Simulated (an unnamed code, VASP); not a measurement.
# Cross-check of N between VASP and the unnamed code

Wanted: the spread between two codes on one cell, functional and k mesh. The cell is taken from a series of runs on this material, whose earlier steps may have relaxed, scaled, displaced or heated it; both programs get it as it stands.

Program: the unnamed code. Level of theory: plane waves, with VASP 6.6.1 beside it; LDA. Results are calculated unless marked as measured.

## Step 1: Set-up

It takes space group P6_3/mmc (No. 194, hexagonal). Conventional cell: a = 2.510 Å, b = 2.510 Å, c = 2.398 Å, α = 90.00°, β = 90.00°, γ = 120.00°. N has 6 N at 1.88 Å nearest.

Coordinates:

```xyz
2
Lattice="2.5105 0.0000 0.0000 -1.2552 2.1742 0.0000 0.0000 0.0000 2.3984" Properties=species:S:1:pos:R:3 pbc="T T T"
N     1.2552    0.7247    0.5996
N     0.0000    1.4494    1.7988
```

## Step 2: VASP: zone-centre phonons, LDA

Second derivatives magnify differences that forces hide, and they need a tight electronic threshold.

Lines of VASP's logs that name or quote its potential files are left out.

Input file INCAR:

```
SYSTEM = N
PREC = Accurate
ENCUT = 600
EDIFF = 1E-08
NELM = 120
ISMEAR = 1
SIGMA = 0.2
LREAL = .FALSE.
ALGO = Normal
GGA = CA
NBANDS = 11
LORBIT = 11
LWAVE = .FALSE.
LCHARG = .FALSE.
ISIF = 2
IBRION = 8
LASPH = .TRUE.
GGA_COMPAT = .FALSE.
```

Input file POSCAR:

```
N
1.0
    2.5104985780      0.0000000000      0.0000000000
   -1.2552492890      2.1741555447      0.0000000000
    0.0000000000      0.0000000000      2.3983736727
N
2
Direct
    0.6666666667      0.3333333333      0.2500000000
    0.3333333333      0.6666666667      0.7500000000
```

Input file KPOINTS:

```
Automatic mesh
0
Gamma
8 8 6
0 0 0
```

The projector-augmented-wave data sets are N (LDA family, release 64).

The run is started by

```
$ mpirun -np 1 vasp_std
```

Numbers of over 12 decimals in the logs are rounded to 6 here.

What it wrote:

```text
[banner, memory and clock lines left out]
running    1 mpi-ranks, on    1 nodes
 distrk:  each k-point on    1 cores,    1 groups
 distr:  one band on    1 cores,    1 groups

 POSCAR found type information on POSCAR N
 POSCAR found :  1 types and       2 ions
 LDA part: xc-table for (Slater(with rela. corr.)+CA(PZ))
 , standard interpolation
 POSCAR, INCAR and KPOINTS ok, starting setup
 FFT: planning ... GRIDC
 FFT: planning ... GRID_SOFT
 FFT: planning ... GRID
 WAVECAR not read
 entering main loop
       N       E                     dE             d eps       ncg     rms          rms(c)
DAV:   1     0.261972650279E+02    0.26197E+02   -0.65802E+03   896   0.989E+02
DAV:   2    -0.105080004572E+02   -0.36705E+02   -0.34508E+02  1203   0.176E+02
DAV:   3    -0.114296304936E+02   -0.92163E+00   -0.90352E+00  1003   0.241E+01
DAV:   4    -0.114318976328E+02   -0.22671E-02   -0.22667E-02   967   0.135E+00
DAV:   5    -0.114318999900E+02   -0.23571E-05   -0.23574E-05  1033   0.445E-02    0.216E+00
DAV:   6    -0.114227213698E+02    0.91786E-02   -0.32457E-03   946   0.515E-01    0.130E+00
DAV:   7    -0.114189581850E+02    0.37632E-02   -0.47072E-03   970   0.637E-01    0.802E-02
DAV:   8    -0.114189020091E+02    0.56176E-04   -0.23390E-04   988   0.139E-01    0.136E-02
DAV:   9    -0.114189030619E+02   -0.10527E-05   -0.25163E-06   991   0.162E-02    0.715E-03
DAV:  10    -0.114189032138E+02   -0.15195E-06   -0.34782E-07   988   0.495E-03    0.936E-04
DAV:  11    -0.114189032038E+02    0.99742E-08   -0.17033E-08   798   0.114E-03
   1 F= -.11418903E+02 E0= -.11419363E+02  d E =0.138051E-02
 Linear response reoptimize wavefunctions to high precision
DAV:   1    -0.114189032030E+02    0.83139E-09   -0.30028E-10   623   0.188E-04
DAV:   2    -0.114189032030E+02    0.13074E-10   -0.12806E-11   536   0.367E-05
 Linear response DOF=           2
 Linear response progress:
  Degree of freedom:   1/  2
       N       E                     dE             d eps       ncg     rms          rms(c)
RMM:   1    -0.200047668644E+00   -0.20005E+00    0.10409E-02  5886   0.289E+00
RMM:   2    -0.197286118125E+00    0.27616E-02   -0.19756E-03  4670   0.423E-01    0.160E-01
RMM:   3    -0.196472980164E+00    0.81314E-03   -0.11392E-04  5056   0.785E-02    0.761E-02
RMM:   4    -0.196191702884E+00    0.28128E-03   -0.48379E-05  5125   0.511E-02    0.158E-02
RMM:   5    -0.196324824956E+00   -0.13312E-03   -0.79698E-07  5194   0.739E-03    0.187E-03
RMM:   6    -0.196326111404E+00   -0.12864E-05   -0.31493E-09  5226   0.124E-03    0.837E-04
RMM:   7    -0.196325601528E+00    0.50988E-06   -0.48317E-08  5217   0.542E-04    0.266E-04
RMM:   8    -0.196326713847E+00   -0.11123E-05   -0.27811E-08  5309   0.308E-04    0.362E-05
RMM:   9    -0.196326686414E+00    0.27433E-07   -0.25314E-08  5300   0.160E-04    0.517E-06
RMM:  10    -0.196326647960E+00    0.38455E-07   -0.29999E-08  4733   0.142E-04    0.165E-06
RMM:  11    -0.196326630144E+00    0.17816E-07   -0.27048E-08  4343   0.141E-04    0.293E-07
RMM:  12    -0.196326630162E+00   -0.17611E-10   -0.58091E-08  2810   0.139E-04    0.161E-07
 first order change of Fermi-energy  -0.13792E-03
 force on displaced ion       1 direction 1 :   2.983   0.003   0.000
 Linear response progress:
  Degree of freedom:   2/  2
       N       E                     dE             d eps       ncg     rms          rms(c)
RMM:   1    -0.195089058223E+00   -0.19509E+00    0.10731E-01  2181   0.305E+00
RMM:   2    -0.198208314180E+00   -0.31193E-02    0.83516E-04  1706   0.469E-01    0.268E-01
RMM:   3    -0.196858831086E+00    0.13495E-02    0.30096E-04  1837   0.127E-01    0.118E-01
RMM:   4    -0.196455185924E+00    0.40365E-03    0.44170E-04  1846   0.729E-02    0.240E-02
RMM:   5    -0.196682508091E+00   -0.22732E-03    0.11886E-04  1863   0.138E-02    0.158E-03
RMM:   6    -0.196692070375E+00   -0.95623E-05    0.65679E-06  1896   0.128E-03    0.726E-04
RMM:   7    -0.196689708778E+00    0.23616E-05   -0.88092E-07  1888   0.442E-04    0.390E-04
RMM:   8    -0.196688312326E+00    0.13965E-05   -0.12025E-06  1915   0.347E-04    0.226E-05
RMM:   9    -0.196688529710E+00   -0.21738E-06   -0.43045E-07  1873   0.182E-04    0.422E-06
RMM:  10    -0.196688503585E+00    0.26125E-07   -0.60533E-07  1759   0.168E-04    0.208E-06
RMM:  11    -0.196688499518E+00    0.40668E-08   -0.52719E-07  1423   0.165E-04    0.136E-07
RMM:  12    -0.196688498553E+00    0.96516E-09   -0.50822E-07  1081   0.164E-04    0.647E-08
 first order change of Fermi-energy   0.30809E-03
 force on displaced ion       1 direction 3 :  -0.000   0.000  23.483
 Linear response finished
```

Hardware: 1 MPI rank of Intel Xeon Platinum 8488C (Sapphire Rapids), shared host.

From OUTCAR (step 2):

```text
ion  position               nearest neighbor table
   1  0.667  0.333  0.250-
   2  0.333  0.667  0.750-

  LATTYP: Found a hexagonal cell.
 ALAT       =     2.5104985780
 C/A-ratio  =     0.9553375946

 Subroutine GETGRP returns: Found 24 space group operations
 (whereof 12 operations were pure point group operations)

The static configuration has the point symmetry D_3d.
 The point group associated with its full space group is D_6h.

 Found     40 irreducible k-points:

   k-points           NKPTS =     40   k-points in BZ     NKDIM =     40   number of bands    NBANDS=     11

   dimension x,y,z NGX =    20 NGY =   20 NGZ =   20
   dimension x,y,z NGXF=    40 NGYF=   40 NGZF=   40

   ENCUT  =  600.0 eV  44.10 Ry    6.64 a.u.   5.01  5.01  4.79*2*pi/ulx,y,z

   NELECT =      10.0000    total number of electrons

 k-points in reciprocal lattice and weights: Automatic mesh
   0.00000000  0.00000000  0.00000000       0.003
   0.12500000  0.00000000  0.00000000       0.016
   0.25000000  0.00000000  0.00000000       0.016
   0.37500000  0.00000000  0.00000000       0.016
   0.50000000  0.00000000  0.00000000       0.008
   0.12500000  0.12500000  0.00000000       0.016
   0.25000000  0.12500000  0.00000000       0.031
   0.37500000  0.12500000  0.00000000       0.031
   0.25000000  0.25000000  0.00000000       0.016
[...]
0.25000000  0.25000000  0.50000000       0.016
   0.37500000  0.25000000  0.50000000       0.016

 average (electrostatic) potential at core
       1 -63.2422       2 -63.2422

  Total       -0.1646811     -0.1646811      0.1997500      0.0000000      0.0000000      0.0000000
  in kB      -20.1551954    -20.1551954     24.4472502      0.0000000      0.0000000      0.0000000
  external PRESSURE =      -5.2877135 kB  Pullay stress =       0.0000000 kB

  energy-cutoff  :      600.00
  volume of cell :       13.09
      direct lattice vectors                 reciprocal lattice vectors
     2.510498578  0.000000000  0.000000000     0.398327252  0.229974346  0.000000000
    -1.255249289  2.174155545  0.000000000     0.000000000  0.459948692  0.000000000
     0.000000000  0.000000000  2.398373673     0.000000000  0.000000000  0.416949207

 POSITION                                       TOTAL-FORCE (eV/Angst)
 -----------------------------------------------------------------------------------
      1.25525      0.72472      0.59959        -0.000000      0.000000      0.000000
     -0.00000      1.44944      1.79878         0.000000     -0.000000      0.000000
 -----------------------------------------------------------------------------------
    total drift:                               -0.000000      0.000000      0.000000

 Eigenvectors and eigenvalues of the dynamical matrix
 ----------------------------------------------------

   1 f  =    0.000000 THz     0.000000 2PiTHz    0.000003 cm-1     0.000000 meV
             X         Y         Z           dx          dy          dz
      1.255249  0.724719  0.599593    -0.000000    0.513542    0.486081
     -0.000000  1.449437  1.798780     0.000000    0.513542    0.486081

   2 f  =    0.000000 THz     0.000000 2PiTHz    0.000000 cm-1     0.000000 meV
             X         Y         Z           dx          dy          dz
      1.255249  0.724719  0.599593    -0.707107    0.000000    0.000000
     -0.000000  1.449437  1.798780    -0.707107   -0.000000    0.000000

   3 f/i=    0.000000 THz     0.000001 2PiTHz    0.000005 cm-1     0.000001 meV
             X         Y         Z           dx          dy          dz
      1.255249  0.724719  0.599593    -0.000000    0.486081   -0.513542
     -0.000000  1.449437  1.798780     0.000000    0.486081   -0.513542

   4 f/i=   10.204319 THz    64.115626 2PiTHz  340.379438 cm-1    42.201653 meV
             X         Y         Z           dx          dy          dz
      1.255249  0.724719  0.599593    -0.000000   -0.707107   -0.000000
     -0.000000  1.449437  1.798780     0.000000    0.707107   -0.000000

   5 f/i=   10.204319 THz    64.115626 2PiTHz  340.379438 cm-1    42.201653 meV
             X         Y         Z           dx          dy          dz
      1.255249  0.724719  0.599593     0.707107   -0.000000   -0.000000
     -0.000000  1.449437  1.798780    -0.707107    0.000000    0.000000

   6 f/i=   28.632828 THz   179.905366 2PiTHz  955.088347 cm-1   118.415810 meV
             X         Y         Z           dx          dy          dz
      1.255249  0.724719  0.599593    -0.000000   -0.000000   -0.707107
     -0.000000  1.449437  1.798780     0.000000    0.000000    0.707107

 ELASTIC MODULI CONTR FROM IONIC RELAXATION (kBar)
 Direction    XX          YY          ZZ          XY          YZ          ZX
 --------------------------------------------------------------------------------
 XX           0.0000      0.0000      0.0000      0.0000      0.0000      0.0000
 YY           0.0000      0.0000      0.0000      0.0000      0.0000      0.0000
 ZZ           0.0000      0.0000      0.0000      0.0000      0.0000      0.0000
 XY           0.0000      0.0000      0.0000      0.0000      0.0000      0.0000
 YZ           0.0000      0.0000      0.0000      0.0000      0.0000      0.0000
 ZX           0.0000      0.0000      0.0000      0.0000      0.0000      0.0000
 --------------------------------------------------------------------------------
```

## Step 3: unnamed code: zone-centre phonons, LDA

The unnamed code runs on its default PAW (the set named soft_2) files.

The same cell, functional (in two slightly different forms), mesh and smearing now go to the unnamed code, which takes its cutoff from its data sets.

Input file input.yaml:

```yaml
crystal:
  lattice:
    - [2.510498578, 0.0, 0.0]
    - [-1.255249289, 2.1741555447, 0.0]
    - [0.0, 0.0, 2.3983736727]
  atoms:
    - { symbol: "N", position: [0.6666666667, 0.3333333333, 0.25] }
    - { symbol: "N", position: [0.3333333333, 0.6666666667, 0.75] }
kpoints:
  mp_grid: { grid: [8, 8, 6] }
hamiltonian:
  xc: lda
scf:
  occupations: { method: methfessel_paxton, width: 0.2 }
output:
  eigenvalues: true
phonons:
  method: dfpt
  qmesh: [2, 2, 2]
  temperatures: { t_max: 1000, t_step: 50 }
  qpath:
    path:
      - [[0.0, 0.0, 0.0], [0.5, 0.0, 0.0], [0.33333333, 0.33333333, 0.0], [0.0, 0.0, 0.0], [0.0, 0.0, 0.5], [0.5, 0.0, 0.5], [0.33333333, 0.33333333, 0.5], [0.0, 0.0, 0.5]]
      - [[0.5, 0.0, 0.5], [0.5, 0.0, 0.0]]
      - [[0.33333333, 0.33333333, 0.5], [0.33333333, 0.33333333, 0.0]]
    npoints: 10
```

The run is started by

```
$ dft run input.yaml --threads 4 --pin off --max-ram 10240MiB --backend cpu --events-out ev --progress --plain --runs-dir out
```

What it wrote:

```text
Engine: dft, aarch64-unknown-linux-gnu
Pseudopotentials: kind: paw
Pseudopotential: N, paw, valence charge 5, recommended cutoff 420 eV (normal), N.paw
Functional definition: SPW92
  exchange = slater_x
  correlation = pw_c
Crystal: 2 atoms, lattice volume = 13.091 Å³
Basis set: ecut = 420 eV, 255 PW (Γ), exchange–correlation on 36×36×36 points (8 copies of the dense FFT grid, shifted against one another)
Bands: 9, of which v1, the nominal top of the filled ones, is band 5 counted from 1 (4 counted from 0)
Symmetry: 24 space group operations
k-points: 40 of 384
Non-local potential: N, projectors of the file, l = 0: 2, l = 1: 2, l = 2: 1
PAW form: soft (Blöchl's): semilocal exchange-correlation on the pseudo side does not see the compensation charge
PAW frozen core: N, regenerated for the run's functional, and the local potential with it (the file was generated under x = pbe(κ = 0.804, μ = 0.219515), c = pbe(β = 0.066725))
PAW one-centre angular grid: N, 110 points (default); XC on 64 Gauss nodes
Initial density: superposition of atomic densities (neutral atoms: chi_scale 0, normalization atom), corrected by the library's trained network
Initial wavefunctions: pseudopotential atomic-orbital guess
Functional: x = slater, c = lda
SCF iter   1: F=—  HF=-740.873077 eV  |F-HF|=—  |Δ(HF+E_count)|=         —  Δρ=1.16e-2  dr2=7.86e-3  ethr=1.77e-3  ⟨swp⟩=4.7  Hψ=2155  notcnv=0
preconditioner: auto → none  [insulator: Δε(μ)=0.259 eV  Ē_g=15.306 eV  σ=0.200 eV  W_gap=0.88  n_scr=0 (ndim 8)  ℏωp=32.5 eV  f_vac=0.000  D(μ)=0.52/eV (n_scr^D=2)  ε∞_Penn≈5.5]
SCF iter   2: F=—  HF=-740.871089 eV  |F-HF|=—  |Δ(HF+E_count)|=   1.99e-3  S|Δr|=    0.00e0  Δρ=4.71e-3  dr2=1.04e-3  ethr=7.86e-5  ⟨swp⟩=1.0  Hψ=680  notcnv=0
SCF iter   3: F=—  HF=-740.871008 eV  |F-HF|=—  |Δ(HF+E_count)|=   8.07e-5  S|Δr|=    0.00e0  Δρ=6.25e-4  dr2=1.05e-5  ethr=1.04e-5  ⟨swp⟩=2.1  Hψ=557  notcnv=0
SCF iter   4: F=—  HF=-740.871011 eV  |F-HF|=—  |Δ(HF+E_count)|=   2.87e-6  S|Δr|=    0.00e0  Δρ=2.40e-5  dr2=3.73e-8  ethr=1.05e-7  ⟨swp⟩=1.0  Hψ=360  notcnv=0
SCF iter   5: F=—  HF=-740.871013 eV  |F-HF|=—  |Δ(HF+E_count)|=   1.60e-6  S|Δr|=    0.00e0  Δρ=1.87e-6  dr2=7.78e-11  ethr=3.73e-10  ⟨swp⟩=2.1  Hψ=548  notcnv=0
SCF iter   6: F=-740.871013 eV  HF=-740.871013 eV  |F-HF|=5.68e-13  |Δ(HF+E_count)|=  6.62e-11  S|Δr|=    0.00e0  Δρ=1.77e-7  dr2=7.08e-13  ethr=1.00e-12  ⟨swp⟩=5.0  Hψ=1306  notcnv=0
SCF 1 converged in 6 iterations: F = -740.871013 eV  dr2 = 7.08e-13
  greatest PAW one-centre occupation: 0.848 electrons in one spin orbital (limit 2), on the N atom at site 1 (counted from 0), in its partial waves of l = 0
NSCF: frozen V_eff on 40 k-points
NSCF: frozen V_eff on 84 k-points
DFPT response loops at q = (0, 0, 0) (fractional): preconditioner auto → Kerker (q_TF=auto, 2.609 Å⁻¹) (partly filled bands, converged f_vac=0.000); β = 1.00, the filter's whole step (`scf.mixing.beta` (0.50) is not read by the response loops under this deck's `scf.mixing.preconditioner`; to damp them name `kerker` or `kerker_dos`, under which they read `scf.mixing.beta`, and type it under 1.00, their step now; both keys bind the ground state too); Broyden in place of MSR1
NSCF: frozen V_eff on 168 k-points
DFPT response loops at q = (0, 0, -0.5) (fractional): mixed as the last ones told, above
NSCF: frozen V_eff on 168 k-points
DFPT response loops at q = (0, -0.5, 0) (fractional): mixed as the last ones told, above
NSCF: frozen V_eff on 168 k-points
DFPT response loops at q = (0, -0.5, -0.5) (fractional): mixed as the last ones told, above
SCF converged after 6 iterations
Stability not checked: this state was not tested for a lower state beside it, because cold or Methfessel-Paxton smearing, or corrected tetrahedra, fill the levels in a way that the test cannot read (fill_not_monotonic; see scf.lower_state_search)
Free energy (F): -740.871013 eV
Harris-Foulkes:  -740.871013 eV  (|F-HF|=5.68e-13)
Internal energy: -740.872525 eV  (E = F + TS)
E sigma→0 (E₀):  -740.871391 eV
Entropy (-TS):   0.001512 eV (0.756 meV/atom)
Fermi energy:    10.617841 eV
--- Per-component energies (eV) ---
  E_band       = 19.785581
  E_kinetic    = 245.149809
  E_local      = -242.341587  (includes V_loc(G=0)·N_el)
  E_nonlocal   = 96.930262
  E_hartree    = 51.811121
  E_xc         = -116.149662
  E_vxc        = -148.244965  (∫ρ·V_xc dr)
  E_paw        = -231.835464  (= ΣΔE_a)
  E_vpaw       = -35.330308  (= ΣTr[D̂ρ^β])
  E_aug_tail   = 0.000131  (compensation charges beyond the density's cutoff)
  E_ewald      = -544.597222
  E_core_change = 0.160088  (= ΣΔE_core)
  E_smearing   = 0.001512  (= −TS)
  E_closure    = -0.000000  (closes the sum)
  Σ components = -740.871013   (vs F -740.871013, Δ=0.00e0)
--- Band table (eV; the first three rows and the last of 40) ---
  k-point 0: bands = ["-11.8521", "5.4832", "5.7574", "7.8803", "7.8803", "13.2898", "13.2898", "16.7516", "24.8903"]
  k-point 1: bands = ["-11.2654", "1.4491", "8.2988", "8.2988", "8.6798", "13.1013", "13.1013", "16.1194", "27.1111"]
  k-point 2: bands = ["-9.5229", "-2.9109", "9.4530", "9.4530", "10.7950", "12.3659", "12.3659", "14.5655", "30.2888"]
  k-point 39: bands = ["-1.9775", "-1.9775", "1.7112", "1.7112", "6.8039", "6.8039", "16.4044", "16.4044", "30.7478"]
--- Phonons (Γ-DFPT): 2 representative perturbations + reference (Σ response iterations 6) ---
  ASR residual: 2.089e-5 → 0.000e0 eV/Å²; symmetrization residual: 7.905e-14 eV/Å²
  ASR residual per site (eV/Å²): 2.09e-5 2.09e-5
  Γ frequencies (cm⁻¹): -984.70 -346.65 -346.65 0.00 0.00 0.00
--- Phonons (arbitrary-q DFPT): 4 irreducible q on the 2×2×2 mesh ---
  q = [0.0000, 0.0000, 0.0000] (star 1, of the zone-centre solve; hermiticity 1.14e-15, symmetrization 3.17e-15): -984.70 -346.65 -346.65 -0.00 -0.00 0.00
  q = [0.0000, 0.0000, -0.5000] (star 1, 2 solved perturbations in 124 linear systems a pass and spin channel, the states on 84 of 384 k-point pairs; hermiticity 2.29e-12, symmetrization 1.15e-12): -232.45 -232.45 -232.45 -232.45 690.24 690.24
  q = [0.0000, -0.5000, 0.0000] (star 3, 3 solved perturbations on 84 of 384 k-point pairs; hermiticity 4.35e-14, symmetrization 1.14e-14): -644.90 -556.31 -200.99 339.59 473.26 593.74
  q = [0.0000, -0.5000, -0.5000] (star 3, 3 solved perturbations on 84 of 384 k-point pairs; hermiticity 8.27e-9, symmetrization 4.22e-15): -752.39 -752.39 -221.03 -221.03 539.42 539.42
  sum rule: each row above includes the acoustic sum rule's correction from the zone centre's row sums; it moved no ω² by more than (0.64 cm⁻¹)²
  mesh force constants: q→R imaginary residual 6.59e-17; ASR residual 2.089e-5 → 0.000e0 eV/Å²; symmetrization residual 3.109e-15 eV/Å²
  interpolated dispersion: 93 rows × 6 modes
  density of states and harmonic sums: on the 28×28×26 q-mesh, interpolated from the force constants of a 2×2×2 supercell (no non-analytic term)
  largest difference from the sums on the solved wave vectors: F 9.05e-2 eV, S 1.41e-4 and C_V 5.44e-5 eV/K
  zero-point energy: 0.070558 eV/cell   skipped modes (ω ≤ 0): 3719, of them read as no rigid motion or as one in doubt: 3716 (3.279e0 modes/cell left out, lowest -984.70 cm⁻¹)   left out of the sums: 5.47e-1 of the cell's modes: C_V's classical limit lies that fraction below 3 k_B per atom; for a crystal, a wire or a layer, F and S can be off by more, and a phonons.interpolated_qmesh denser along its periods is the remedy for the sampling
```

It took 2.7 s on 4 threads of Arm Neoverse V1, shared host; peak memory 0.31 GiB.

## Step 4: Comparison

Known differences besides the potentials themselves: the two LDA forms differ slightly; VASP's run holds the zone centre alone; the cutoff is 420 eV in the unnamed code and 600 eV in VASP; VASP's log shows a relativistic correction to its local exchange, the unnamed code's none. Total energies have different zeros and are not compared.

Both answers:

```
                                                   quantity  unnamed   VASP  difference
     optical mode 1 (imaginary, printed as negative) (cm⁻¹)  -984.7  -955.1       -29.6
optical mode 2 to 3 (imaginary, printed as negative) (cm⁻¹)  -346.6  -340.4        -6.3
```

Modes are paired by rising frequency, not by their patterns, so a pair may set unlike modes beside each other; they are those without the splitting of longitudinal modes.

## Step 5: Summary of results

```yaml
r_m_s_difference_of_the_optical_zone_centre_modes_each_program_s_sorted_by_frequency_zone_centre_phonons_lda: 18 cm⁻¹
```

**Reading.** The r.m.s. difference of the optical zone-centre modes, each program's sorted by frequency is 18 cm⁻¹ (zone-centre phonons, LDA). How closely two codes agree says nothing of how well the functional describes the real material.

[Lines on the potential files, build, host, timing and source positions are cut from VASP's logs without a mark.]

[Logs are printed without paths, hosts, clocks, repeated set-up lines and the standing remarks that a program may print on its own settings, such as how far it seeks lower states.]

[Hosts, paths, dates, database ids (printed as entryN), source tags and the programs' standing remarks are cut or masked in the printed files.]

[VASP runs that did not converge can be left out without a line of their own.]
